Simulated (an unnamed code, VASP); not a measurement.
# Cross-check of ZnCl2 (ZnCl2 monolayer (from P4_2/nmc)) between VASP and the unnamed code, part 2 of 2

Aim: how closely do two programs agree when they are given the same cell, functional and k mesh? Of the first pair: The structure shown is the start of the unnamed-code relaxation below; VASP solves that cell, so the two are compared at the walk's first step.

VASP 6.6.1 and the unnamed code.

So far: The starting structure; the unnamed code: relaxation, PBE; VASP: single point, PBE, start cell, pair 1.

### 3. VASP: single point, PBE, start cell, pair 1 (continued)

Level of this step: PBE; plane waves and PAW (Zn, Cl) (VASP).

Numbers of over 12 decimals in the logs are rounded to 6 here.

From OUTCAR (step 3):

```text
ion  position               nearest neighbor table
   1  0.000  0.500  0.458-   2 2.28   3 2.28   2 2.28   3 2.28
   2  0.000  0.000  0.503-   1 2.28   1 2.28
   3  0.500  0.500  0.412-   1 2.28   1 2.28

  LATTYP: Found a simple tetragonal cell.
 ALAT       =     3.7000000000
 C/A-ratio  =     7.8743254054

 Subroutine GETGRP returns: Found  8 space group operations
 (whereof  4 operations were pure point group operations)

The static configuration has the point symmetry C_2v.
 The point group associated with its full space group is D_2d.

 Found     15 irreducible k-points:

   k-points           NKPTS =     15   k-points in BZ     NKDIM =     15   number of bands    NBANDS=     19

   dimension x,y,z NGX =    24 NGY =   24 NGZ =  192
   dimension x,y,z NGXF=    48 NGYF=   48 NGZF=  384

   ENCUT  =  400.0 eV  29.40 Ry    5.42 a.u.   6.03  6.03 47.51*2*pi/ulx,y,z

   NELECT =      26.0000    total number of electrons

 k-points in reciprocal lattice and weights: Automatic mesh
   0.00000000  0.00000000  0.00000000       0.012
   0.11111111  0.00000000  0.00000000       0.049
   0.22222222  0.00000000  0.00000000       0.049
   0.33333333  0.00000000  0.00000000       0.049
   0.44444444  0.00000000  0.00000000       0.049
   0.11111111  0.11111111  0.00000000       0.049
   0.22222222  0.11111111  0.00000000       0.099
   0.33333333  0.11111111  0.00000000       0.099
   0.44444444  0.11111111  0.00000000       0.099
[...]
0.44444444  0.33333333  0.00000000       0.099
   0.44444444  0.44444444  0.00000000       0.049

 dipolmoment           0.000000      0.000000     -0.000001 electrons x Angstroem

 average (electrostatic) potential at core
       1 -43.6396       2-100.1996       3-100.1997

 E-fermi :  -4.2931

 k-point     1 :       0.0000    0.0000    0.0000
  band No.  band energies     occupation
    ...
      9      -7.7310      2.00000
     10      -7.7310      2.00000
     11      -6.9439      2.00000
     12      -6.4808      2.00000
     13      -6.4808      2.00000
     14      -2.1054      0.00000
     15      -0.3887      0.00000
     16       0.9909      0.00000
     17       1.0518      0.00000
     18       1.3096      0.00000
    ...

 k-point     2 :       0.1111    0.0000    0.0000
  band No.  band energies     occupation
    ...
      9      -8.0012      2.00000
     10      -7.6822      2.00000
     11      -6.9418      2.00000
     12      -6.6492      2.00000
     13      -6.4816      2.00000
     14      -1.8586      0.00000
     15      -0.0821      0.00000
     16       1.0859      0.00000
     17       1.1648      0.00000
     18       1.4366      0.00000
    ...

 k-point     3 :       0.2222    0.0000    0.0000
  band No.  band energies     occupation
    ...
      9      -8.4462      2.00000
     10      -7.5540      2.00000
     11      -7.1253      2.00000
     12      -6.8572      2.00000
     13      -6.4875      2.00000
     14      -1.4234      0.00000
     15       0.6533      0.00000
     16       1.3225      0.00000
     17       1.5132      0.00000
     18       1.8212      0.00000
    ...

  Total        0.5655165      0.5655165      0.6523424      0.0000000      0.0000000      0.0000000
  in kB        2.2716285      2.2716285      2.6204005      0.0000000      0.0000000      0.0000000
  external PRESSURE =       2.3878858 kB  Pullay stress =       0.0000000 kB

  energy-cutoff  :      400.00
  volume of cell :      398.86
      direct lattice vectors                 reciprocal lattice vectors
     3.700000000  0.000000000  0.000000000     0.270270270  0.000000000  0.000000000
     0.000000000  3.700000000  0.000000000     0.000000000  0.270270270  0.000000000
     0.000000000  0.000000000 29.135004000     0.000000000  0.000000000  0.034322975

 POSITION                                       TOTAL-FORCE (eV/Angst)
 -----------------------------------------------------------------------------------
      0.00000      1.85000     13.33375         0.000000      0.000000      0.000000
      0.00000      0.00000     14.66750         0.000000      0.000000      0.279888
      1.85000      1.85000     12.00000         0.000000      0.000000     -0.279888
 -----------------------------------------------------------------------------------
    total drift:                               -0.000000      0.000000      0.001075

  FREE ENERGIE OF THE ION-ELECTRON SYSTEM (eV)
  ---------------------------------------------------
  free  energy   TOTEN  =        -8.1973294266 eV

  energy  without entropy=       -8.1973294266  energy(sigma->0) =       -8.19732943

 vacuum level on the upper side and lower side of the slab         1.282         1.282

 total charge
# of ion       s       p       d       tot
------------------------------------------
    1        0.465   0.436   9.843  10.743
    2        1.596   3.531   0.000   5.128
    3        1.596   3.531   0.000   5.128
--------------------------------------------------
tot          3.657   7.498   9.843  20.999

[... 3 further parts left out ...]
```

### 4. Side by side

Known differences besides the potentials themselves: the unnamed code cuts the interaction across the vacuum, VASP repeats the sheet with a dipole correction (LDIPOL); the cutoff is 420 eV in the unnamed code and 400 eV in VASP. Total energies have different zeros and are not compared.

Forces (eV/Å; atoms numbered as in POSCAR):

```tsv
atom	unnamed code x, y, z	VASP x, y, z
Zn1	0.000, 0.000, 0.000	0.000, 0.000, 0.000
Cl2	0.000, 0.000, 0.259	0.000, 0.000, 0.280
Cl3	0.000, 0.000, -0.259	0.000, 0.000, -0.280
```

The forces differ by 10 meV/Å r.m.s., which is 7.6 % of the r.m.s. force of 0.132 eV/Å (both taken over all components). Where the cell holds vacuum, a pressure given here is an average over it and none of the material.

### 5. The unnamed code: relaxation, PBE

This run makes the geometry at which the two programs are then compared.

The structure compared here is the end of the unnamed-code relaxation.

This is the run of step 2 again, met here at its other cell.

### 6. VASP: single point, PBE, relaxed cell, pair 2

The same cell, functional, mesh and smearing now go to VASP, with its own data sets.

Input file INCAR:

```
SYSTEM = ZnCl2
PREC = Accurate
ENCUT = 400
EDIFF = 1E-06
NELM = 120
ISMEAR = -1
SIGMA = 0.02
LREAL = .FALSE.
ALGO = Normal
GGA = PE
NBANDS = 19
LORBIT = 11
LWAVE = .FALSE.
LCHARG = .FALSE.
ISIF = 2
LDIPOL = .TRUE.
IDIPOL = 3
DIPOL = 0.5 0.5 0.458
LVHAR = .TRUE.
LASPH = .TRUE.
GGA_COMPAT = .FALSE.
EFERMI = MIDGAP
NELMDL = -8
```

Input file POSCAR:

```
ZnCl2
1.0
    3.7181129661      0.0000000000      0.0000000000
    0.0000000000      3.7181129661      0.0000000000
    0.0000000000      0.0000000000     29.1350040470
Zn Cl
1 2
Direct
    0.0000000000      0.5000000000      0.4576539608
    0.0000000000      0.0000000000      0.5043997883
    0.5000000000      0.5000000000      0.4109081333
```

Input file KPOINTS:

```
Automatic mesh
0
Gamma
9 9 1
0 0 0
```

PAW data sets: Zn and Cl (PBE family, release 64).

Command:

```bash
mpirun -np 1 vasp_std
```

What it wrote:

```text
[... set-up lines as in an earlier step ...]
 entering main loop
       N       E                     dE             d eps       ncg     rms          rms(c)
DAV:   1     0.176195463845E+03    0.17620E+03   -0.79703E+03   594   0.801E+02
DAV:   2     0.196090511763E+02   -0.15659E+03   -0.15181E+03   840   0.196E+02
DAV:   3    -0.791331588709E+01   -0.27522E+02   -0.27446E+02   645   0.858E+01
DAV:   4    -0.876943677776E+01   -0.85612E+00   -0.85540E+00   741   0.189E+01
[...]
DAV:  20    -0.820915006924E+01   -0.12862E-04   -0.17400E-06   658   0.206E-02    0.156E-03
DAV:  21    -0.820915560864E+01   -0.55394E-05   -0.66673E-07   569   0.483E-03    0.194E-03
DAV:  22    -0.820915644119E+01   -0.83255E-06   -0.33443E-07   653   0.149E-02
   1 F= -.82091564E+01 E0= -.82091564E+01  d E =0.000000E+00
```

Parts of OUTCAR (step 6):

```text
  Total       -0.0144761     -0.0144761     -0.0450262      0.0000000      0.0000000      0.0000000
  in kB       -0.0575838     -0.0575838     -0.1791083      0.0000000      0.0000000      0.0000000
  external PRESSURE =      -0.0980920 kB  Pullay stress =       0.0000000 kB

 POSITION                                       TOTAL-FORCE (eV/Angst)
 -----------------------------------------------------------------------------------
      0.00000      1.85906     13.33375         0.000000      0.000000     -0.000000
      0.00000      0.00000     14.69569         0.000000      0.000000      0.019051
      1.85906      1.85906     11.97181         0.000000      0.000000     -0.019051
 -----------------------------------------------------------------------------------
    total drift:                                0.000000      0.000000      0.000966

  FREE ENERGIE OF THE ION-ELECTRON SYSTEM (eV)
  ---------------------------------------------------
  free  energy   TOTEN  =        -8.2091564412 eV

  energy  without entropy=       -8.2091564412  energy(sigma->0) =       -8.20915644

[... 1 part as in an earlier step ...]

[... 2 further parts left out ...]
[key lines of the parts left out:]
E-fermi :  -4.3919
```

### 7. Side by side

The two programs side by side:

```tsv
quantity	unnamed code	VASP	difference
gap on the k mesh (eV)	4.255	4.265	-0.010
```

The largest component of a force difference here is 20 meV/Å. A gap on the mesh is an upper bound, since the band edges may lie between its points. Where the cell holds vacuum, a pressure given here is an average over it and none of the material.

### 8. Results

* r.m.s. force difference (single point, PBE, start cell, pair 1): 10 meV/Å
* difference in gap on the k mesh (single point, PBE, relaxed cell, pair 2): -0.010 eV
* r.m.s. force difference (single point, PBE, relaxed cell, pair 2): 9.2 meV/Å

What this shows: The r.m.s. force difference is 10 meV/Å (single point, PBE, start cell, pair 1), within the 12 meV/Å picked in this series as the mark of a large difference. Such differences can come from data sets, numerical settings and the points named under the comparisons, not from the functional's error against experiment.

[Lines on the potential files, build, host, timing and source positions are cut from VASP's logs without a mark.]

[Logs are printed without paths, hosts, clocks, repeated set-up lines and the standing remarks that a program may print on its own settings, such as how far it seeks lower states.]

[Hosts, paths, dates, database ids (printed as entryN), source tags and the programs' standing remarks are cut or masked in the printed files.]

[VASP runs that did not converge can be left out without a line of their own.]
